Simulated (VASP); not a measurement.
# Na2S: vacancies and antisites compared, part 2 of 14

Aim: formation energies of the vacancies and antisites of Na2S, in the two limits of its composition. The start is a cell from a database of measured crystal structures.

VASP 6.6.1, plane waves and PAW; the level of theory is named at each step.

So far. Step 2 (The host at zero pressure): The start already met the threshold, so nothing moved. The relaxed cell has a = 6.547 Å (conventional setting).

The database entry behind the starting cell differs from later determinations by our own check (about 0.15 % long), so it need not match the best structure at ambient conditions.

### Step 3. Screening in the host

Level of this step: PBE; plane waves and PAW (S, Na) (VASP).

Charged cells interact with their images through the host's screening, so the correction needs its dielectric constant.

File INCAR:

```
SYSTEM = Na2S
PREC = Accurate
ENCUT = 300
EDIFF = 1E-08
NELM = 120
ISMEAR = 0
SIGMA = 0.05
LREAL = .FALSE.
ALGO = Normal
GGA = PE
NBANDS = 10
LWAVE = .FALSE.
LCHARG = .FALSE.
KPAR = 8
LEPSILON = .TRUE.
IBRION = 8
NSW = 1
```

File POSCAR:

```
Na2S
1.0
    0.0000000000      3.2735000000      3.2735000000
    3.2735000000      0.0000000000      3.2735000000
    3.2735000000      3.2735000000      0.0000000000
S Na
1 2
Direct
    0.0000000000      0.0000000000      0.0000000000
    0.7500000000      0.7500000000      0.7500000000
    0.2500000000      0.2500000000      0.2500000000
```

File KPOINTS:

```
Automatic mesh
0
Gamma
6 6 6
0 0 0
```

The projector-augmented-wave data sets are S and Na (PBE family, release 64).

Launch:

```bash
> mpirun -np 8 vasp_std
```

Output:

```text
[banner, memory and clock lines left out]
running    8 mpi-ranks, on    1 nodes
 distrk:  each k-point on    1 cores,    8 groups
 distr:  one band on    1 cores,    1 groups

 POSCAR found type information on POSCAR S Na
 POSCAR found :  2 types and       3 ions
 [... a notice as in an earlier step ...]

 LDA part: xc-table for (Slater+PW92), standard interpolation
 POSCAR, INCAR and KPOINTS ok, starting setup
 FFT: planning ... GRIDC
 FFT: planning ... GRID_SOFT
 FFT: planning ... GRID
 WAVECAR not read
 entering main loop
       N       E                     dE             d eps       ncg     rms          rms(c)
DAV:   1     0.149754828630E+02    0.14975E+02   -0.18804E+03   320   0.367E+02
DAV:   2    -0.854169151841E+01   -0.23517E+02   -0.21741E+02   422   0.755E+01
DAV:   3    -0.108384337059E+02   -0.22967E+01   -0.22924E+01   378   0.251E+01
DAV:   4    -0.108810645173E+02   -0.42631E-01   -0.42623E-01   360   0.415E+00
DAV:   5    -0.108822501921E+02   -0.11857E-02   -0.11857E-02   440   0.653E-01    0.373E+00
DAV:   6    -0.100768882996E+02    0.80536E+00   -0.24150E+00   354   0.551E+00    0.283E+00
DAV:   7    -0.100224618947E+02    0.54426E-01   -0.31649E-01   406   0.219E+00    0.212E+00
DAV:   8    -0.100321052661E+02   -0.96434E-02   -0.32325E-02   334   0.119E+00    0.114E+00
DAV:   9    -0.100310213121E+02    0.10840E-02   -0.11629E-03   360   0.180E-01    0.824E-01
DAV:  10    -0.100318346451E+02   -0.81333E-03   -0.73920E-03   336   0.349E-01    0.391E-01
DAV:  11    -0.100317287442E+02    0.10590E-03   -0.40004E-04   370   0.821E-02    0.246E-01
DAV:  12    -0.100317030551E+02    0.25689E-04   -0.24856E-04   354   0.717E-02    0.625E-02
DAV:  13    -0.100317029003E+02    0.15483E-06   -0.79338E-06   350   0.156E-02    0.657E-03
DAV:  14    -0.100317030228E+02   -0.12250E-06   -0.19593E-07   368   0.296E-03    0.316E-03
DAV:  15    -0.100317031045E+02   -0.81694E-07   -0.58342E-07   350   0.319E-03    0.700E-04
DAV:  16    -0.100317030770E+02    0.27496E-07   -0.10939E-08   332   0.642E-04    0.153E-04
DAV:  17    -0.100317030765E+02    0.48550E-09   -0.10621E-09   180   0.155E-04
   1 F= -.10031703E+02 E0= -.10031703E+02  d E =-.113549E-15
 Linear response reoptimize wavefunctions to high precision
DAV:   1    -0.100317030794E+02   -0.28941E-08   -0.54178E-10   196   0.122E-04
DAV:   2    -0.100317030794E+02    0.19213E-10   -0.50982E-11   176   0.495E-05
 Linear response G [H, r] |phi>, progress :
  Direction:   1
       N       E                     dE             d eps       ncg     rms
RMM:   1    -0.302654505239E+02   -0.30265E+02    0.38861E+01   751   0.430E+01
RMM:   2    -0.302388667104E+02    0.26584E-01   -0.17244E+00   561   0.864E+00
RMM:   3    -0.302792208540E+02   -0.40354E-01   -0.10437E-01   539   0.222E+00
RMM:   4    -0.302816904685E+02   -0.24696E-02   -0.44919E-03   548   0.476E-01
RMM:   5    -0.302818588376E+02   -0.16837E-03   -0.28548E-04   555   0.115E-01
RMM:   6    -0.302818711391E+02   -0.12302E-04   -0.18666E-05   576   0.279E-02
RMM:   7    -0.302818721054E+02   -0.96627E-06   -0.13510E-06   576   0.721E-03
RMM:   8    -0.302818721887E+02   -0.83305E-07   -0.25259E-07   580   0.194E-03
RMM:   9    -0.302818721959E+02   -0.72086E-08   -0.14824E-07   576   0.520E-04
RMM:  10    -0.302818721814E+02    0.14524E-07   -0.90754E-09   507   0.150E-04
RMM:  11    -0.302818721814E+02   -0.37904E-10   -0.23968E-10   426   0.571E-05
 Linear response G [H, r] |phi>, progress :
  Direction:   2
       N       E                     dE             d eps       ncg     rms
RMM:   1    -0.304655943603E+02   -0.30466E+02    0.32815E+01   758   0.428E+01
RMM:   2    -0.305225161955E+02   -0.56922E-01   -0.15136E+00   554   0.817E+00
RMM:   3    -0.305592002861E+02   -0.36684E-01   -0.87520E-02   539   0.208E+00
RMM:   4    -0.305615648199E+02   -0.23645E-02   -0.40954E-03   547   0.451E-01
RMM:   5    -0.305617330776E+02   -0.16826E-03   -0.25288E-04   559   0.110E-01
RMM:   6    -0.305617454364E+02   -0.12359E-04   -0.18179E-05   574   0.269E-02
RMM:   7    -0.305617464541E+02   -0.10177E-05   -0.10446E-06   583   0.702E-03
RMM:   8    -0.305617465400E+02   -0.85864E-07    0.26030E-09   583   0.191E-03
RMM:   9    -0.305617465507E+02   -0.10736E-07    0.10366E-07   575   0.518E-04
RMM:  10    -0.305617465617E+02   -0.10973E-07   -0.31727E-09   485   0.151E-04
RMM:  11    -0.305617465617E+02   -0.45677E-10   -0.42036E-11   395   0.583E-05
 Linear response G [H, r] |phi>, progress :
  Direction:   3
       N       E                     dE             d eps       ncg     rms
RMM:   1    -0.264899806480E+02   -0.26490E+02    0.73653E+01   706   0.421E+01
RMM:   2    -0.262273277215E+02    0.26265E+00   -0.18026E+00   543   0.836E+00
RMM:   3    -0.262644892509E+02   -0.37162E-01   -0.11919E-01   528   0.220E+00
RMM:   4    -0.262665550316E+02   -0.20658E-02   -0.46877E-03   552   0.456E-01
RMM:   5    -0.262666937036E+02   -0.13867E-03   -0.26364E-04   540   0.108E-01
RMM:   6    -0.262667044372E+02   -0.10734E-04   -0.18324E-05   572   0.257E-02
RMM:   7    -0.262667051398E+02   -0.70262E-06   -0.10335E-06   547   0.652E-03
RMM:   8    -0.262667052042E+02   -0.64365E-07   -0.12145E-07   546   0.164E-03
RMM:   9    -0.262667052066E+02   -0.23881E-08   -0.37039E-08   515   0.444E-04
 Linear response to external field (no local field effect), progress :
  Direction:   1
       N       E                     dE             d eps       ncg     rms          rms(c)
RMM:   1    -0.572857074296E+00   -0.57286E+00   -0.20038E+00   735   0.333E+00
RMM:   2    -0.602035822552E+00   -0.29179E-01   -0.14876E-02   547   0.723E-01
RMM:   3    -0.602213507583E+00   -0.17769E-03   -0.45788E-04   545   0.130E-01
RMM:   4    -0.602221622472E+00   -0.81149E-05   -0.18703E-05   537   0.253E-02
RMM:   5    -0.602221830517E+00   -0.20805E-06   -0.73881E-07   548   0.501E-03
RMM:   6    -0.602221844567E+00   -0.14050E-07   -0.35557E-08   539   0.104E-03
RMM:   7    -0.602221844928E+00   -0.36056E-09   -0.18734E-09   512   0.223E-04
 change of polarisation eV/A/(eV/A) component  1 :     1.204     0.318     0.107
 dielectric tensor                  component  1 :     4.107     0.819     0.276
 Linear response to external field (no local field effect), progress :
  Direction:   2
       N       E                     dE             d eps       ncg     rms          rms(c)
RMM:   1    -0.570728398797E+00   -0.57073E+00   -0.19867E+00   740   0.335E+00
RMM:   2    -0.599653662891E+00   -0.28925E-01   -0.13866E-02   542   0.703E-01
RMM:   3    -0.599809307498E+00   -0.15564E-03   -0.42920E-04   545   0.125E-01
RMM:   4    -0.599816944183E+00   -0.76367E-05   -0.17581E-05   544   0.249E-02
[...]
change of polarisation eV/A/(eV/A) component  2 :     0.318     1.200    -0.138
 dielectric tensor                  component  2 :     0.819     4.094    -0.355
 Linear response to external field (no local field effect), progress :
  Direction:   3
       N       E                     dE             d eps       ncg     rms          rms(c)
RMM:   1    -0.407801543341E+00   -0.40780E+00   -0.12164E+00   708   0.284E+00
RMM:   2    -0.425622202048E+00   -0.17821E-01   -0.10662E-02   534   0.633E-01
RMM:   3    -0.425735913415E+00   -0.11371E-03   -0.33982E-04   520   0.112E-01
RMM:   4    -0.425741416670E+00   -0.55033E-05   -0.13619E-05   527   0.222E-02
RMM:   5    -0.425741564854E+00   -0.14818E-06   -0.53212E-07   539   0.421E-03
RMM:   6    -0.425741573597E+00   -0.87428E-08   -0.26428E-08   505   0.865E-04
 change of polarisation eV/A/(eV/A) component  3 :     0.107    -0.138     0.851
 dielectric tensor                  component  3 :     0.276    -0.355     3.196
 Linear response to external field, progress :
  Direction:   1
       N       E                     dE             d eps       ncg     rms          rms(c)
RMM:   1    -0.517724815994E+00   -0.51772E+00   -0.17416E+00  1335   0.316E+00
RMM:   2    -0.542435623793E+00   -0.24711E-01   -0.13116E-02   998   0.684E-01    0.151E+00
RMM:   3    -0.487644548818E+00    0.54791E-01   -0.74020E-02   935   0.111E+00    0.734E-01
RMM:   4    -0.508762253948E+00   -0.21118E-01   -0.50757E-02   959   0.980E-01    0.240E-01
RMM:   5    -0.539952005913E+00   -0.31190E-01   -0.25340E-03   949   0.328E-01    0.849E-02
RMM:   6    -0.539473459094E+00    0.47855E-03   -0.36324E-04   990   0.857E-02    0.496E-02
RMM:   7    -0.542015855665E+00   -0.25424E-02   -0.47853E-05   937   0.416E-02    0.482E-03
RMM:   8    -0.542270621443E+00   -0.25477E-03   -0.22805E-06  1002   0.841E-03    0.184E-03
RMM:   9    -0.542318705114E+00   -0.48084E-04   -0.75705E-07   973   0.455E-03    0.325E-04
RMM:  10    -0.542298188216E+00    0.20517E-04   -0.30460E-08  1064   0.118E-03    0.533E-04
RMM:  11    -0.542295044367E+00    0.31438E-05   -0.26583E-09  1076   0.219E-04    0.459E-05
RMM:  12    -0.542295469466E+00   -0.42510E-06   -0.18515E-09   930   0.584E-05    0.140E-05
RMM:  13    -0.542295022690E+00    0.44678E-06   -0.94755E-12   634   0.395E-05    0.323E-06
 change of polarisation eV/A/(eV/A) component  1 :     0.938     0.233     0.075
 dielectric tensor                  component  1 :     3.419     0.600     0.195
 Linear response to external field, progress :
  Direction:   2
       N       E                     dE             d eps       ncg     rms          rms(c)
RMM:   1    -0.516981363565E+00   -0.51698E+00   -0.17342E+00  1343   0.318E+00
RMM:   2    -0.542436736264E+00   -0.25455E-01   -0.13107E-02  1003   0.685E-01    0.151E+00
RMM:   3    -0.487622870348E+00    0.54814E-01   -0.73965E-02   946   0.111E+00    0.734E-01
RMM:   4    -0.508750070385E+00   -0.21127E-01   -0.50758E-02   971   0.981E-01    0.240E-01
RMM:   5    -0.540008342703E+00   -0.31258E-01   -0.25412E-03   958   0.329E-01    0.851E-02
RMM:   6    -0.539506109916E+00    0.50223E-03   -0.31244E-04  1008   0.802E-02    0.507E-02
RMM:   7    -0.541987953816E+00   -0.24818E-02   -0.48511E-05   941   0.417E-02    0.521E-03
RMM:   8    -0.542271007461E+00   -0.28305E-03   -0.20191E-06  1007   0.826E-03    0.193E-03
RMM:   9    -0.542324995541E+00   -0.53988E-04   -0.87477E-07   972   0.483E-03    0.349E-04
RMM:  10    -0.542296196986E+00    0.28799E-04   -0.30647E-08  1063   0.119E-03    0.400E-04
RMM:  11    -0.542295301834E+00    0.89515E-06   -0.37290E-09  1082   0.244E-04    0.382E-05
RMM:  12    -0.542295404936E+00   -0.10310E-06   -0.77033E-09   928   0.669E-05    0.986E-06
 change of polarisation eV/A/(eV/A) component  2 :     0.201     0.938    -0.072
 dielectric tensor                  component  2 :     0.517     3.419    -0.186
 Linear response to external field, progress :
  Direction:   3
       N       E                     dE             d eps       ncg     rms          rms(c)
RMM:   1    -0.516680845044E+00   -0.51668E+00   -0.17312E+00  1345   0.318E+00
RMM:   2    -0.542434562478E+00   -0.25754E-01   -0.13133E-02  1004   0.686E-01    0.151E+00
RMM:   3    -0.487630131130E+00    0.54804E-01   -0.73978E-02   943   0.111E+00    0.734E-01
RMM:   4    -0.508769214422E+00   -0.21139E-01   -0.50927E-02   969   0.981E-01    0.240E-01
RMM:   5    -0.540004517828E+00   -0.31235E-01   -0.25448E-03   957   0.329E-01    0.848E-02
RMM:   6    -0.539489813852E+00    0.51470E-03   -0.34357E-04  1005   0.835E-02    0.499E-02
RMM:   7    -0.542005305779E+00   -0.25155E-02   -0.47199E-05   945   0.414E-02    0.490E-03
RMM:   8    -0.542267056917E+00   -0.26175E-03   -0.21882E-06  1007   0.831E-03    0.192E-03
RMM:   9    -0.542321214579E+00   -0.54158E-04   -0.80363E-07   977   0.465E-03    0.321E-04
RMM:  10    -0.542296665608E+00    0.24549E-04   -0.26579E-08  1057   0.116E-03    0.455E-04
RMM:  11    -0.542295082470E+00    0.15831E-05   -0.10021E-09  1074   0.193E-04    0.351E-05
RMM:  12    -0.542295581235E+00   -0.49876E-06   -0.65042E-11   786   0.409E-05    0.105E-05
RMM:  13    -0.542294981608E+00    0.59963E-06   -0.20917E-11   629   0.344E-05    0.179E-06
 change of polarisation eV/A/(eV/A) component  3 :     0.032     0.073     0.938
 dielectric tensor                  component  3 :     0.083     0.189     3.419
 Linear response DOF=           2
 Linear response progress:
  Degree of freedom:   1/  2
       N       E                     dE             d eps       ncg     rms          rms(c)
RMM:   1    -0.110194299064E+00   -0.11019E+00    0.59570E-02  1275   0.215E+00
RMM:   2    -0.110744906525E+00   -0.55061E-03   -0.19288E-03   916   0.314E-01    0.935E-02
RMM:   3    -0.111253387549E+00   -0.50848E-03   -0.28815E-04   911   0.103E-01    0.372E-02
RMM:   4    -0.111777905974E+00   -0.52452E-03   -0.12744E-04   888   0.554E-02    0.199E-02
RMM:   5    -0.111847543700E+00   -0.69638E-04   -0.95239E-06   955   0.213E-02    0.897E-03
RMM:   6    -0.111838649386E+00    0.88943E-05   -0.26519E-07   978   0.333E-03    0.534E-03
RMM:   7    -0.111839170065E+00   -0.52068E-06   -0.21597E-07   890   0.246E-03    0.110E-03
RMM:   8    -0.111835599728E+00    0.35703E-05   -0.48956E-09   983   0.476E-04    0.946E-04
RMM:   9    -0.111833380733E+00    0.22190E-05   -0.68411E-09   898   0.438E-04    0.695E-05
RMM:  10    -0.111834527278E+00   -0.11465E-05   -0.52683E-10  1004   0.121E-04    0.634E-05
RMM:  11    -0.111834704807E+00   -0.17753E-06   -0.64948E-11  1006   0.367E-05    0.128E-05
RMM:  12    -0.111834539872E+00    0.16493E-06   -0.13045E-11  1030   0.160E-05    0.159E-06
RMM:  13    -0.111834542120E+00   -0.22475E-08   -0.42636E-11  1058   0.407E-06    0.269E-06
 first order change of Fermi-energy   0.54972E-03
 force on displaced ion       1 direction 1 :  -2.731   0.000   0.000
 Born effective charge ion    1 direction 1 :  -1.909   0.000   0.000
 Linear response progress:
  Degree of freedom:   2/  2
       N       E                     dE             d eps       ncg     rms          rms(c)
RMM:   1    -0.833539889757E-03   -0.83354E-03   -0.79371E-03  1143   0.621E-01
RMM:   2    -0.835725839271E-03   -0.21859E-05   -0.91381E-05  1446   0.620E-02    0.165E-02
RMM:   3    -0.830918409489E-03    0.48074E-05   -0.80458E-06  1556   0.158E-02    0.855E-03
RMM:   4    -0.832560982753E-03   -0.16426E-05   -0.57163E-06  1463   0.124E-02    0.229E-03
RMM:   5    -0.833172176481E-03   -0.61119E-06   -0.98407E-07  1486   0.497E-03    0.628E-04
RMM:   6    -0.833501385345E-03   -0.32921E-06   -0.11227E-07  1558   0.159E-03    0.371E-04
RMM:   7    -0.833206213246E-03    0.29517E-06   -0.39372E-08  1443   0.815E-04    0.594E-05
RMM:   8    -0.833194575853E-03    0.11637E-07   -0.73572E-09  1608   0.197E-04    0.497E-05
RMM:   9    -0.833187378272E-03    0.71976E-08   -0.57739E-10  1566   0.957E-05    0.467E-06
 first order change of Fermi-energy   0.22704E-04
 force on displaced ion       2 direction 1 :  -2.132  -0.000  -0.000
 Born effective charge ion    2 direction 1 :   0.955   0.000   0.000
 Born effective charges drift removed
 Linear response finished
```

Run time: 41 s. Hardware: 8 MPI ranks of AMD EPYC 7R43, shared host; peak memory 1.7 GiB.

(Continued in part 3 of 14.)

[Lines on the potential files, build, host, timing and source positions are cut from VASP's logs without a mark.]

[Logs are printed without paths, hosts, clocks, repeated set-up lines and the standing remarks that a program may print on its own settings, such as how far it seeks lower states.]

[Hosts, paths, dates, database ids (printed as entryN), source tags and the programs' standing remarks are cut or masked in the printed files.]

[In band tables of VASP the shares of atoms and orbitals are scaled to a sum of 1 inside the atoms' spheres.]

[Runs that stopped without an error message from VASP are left out.]
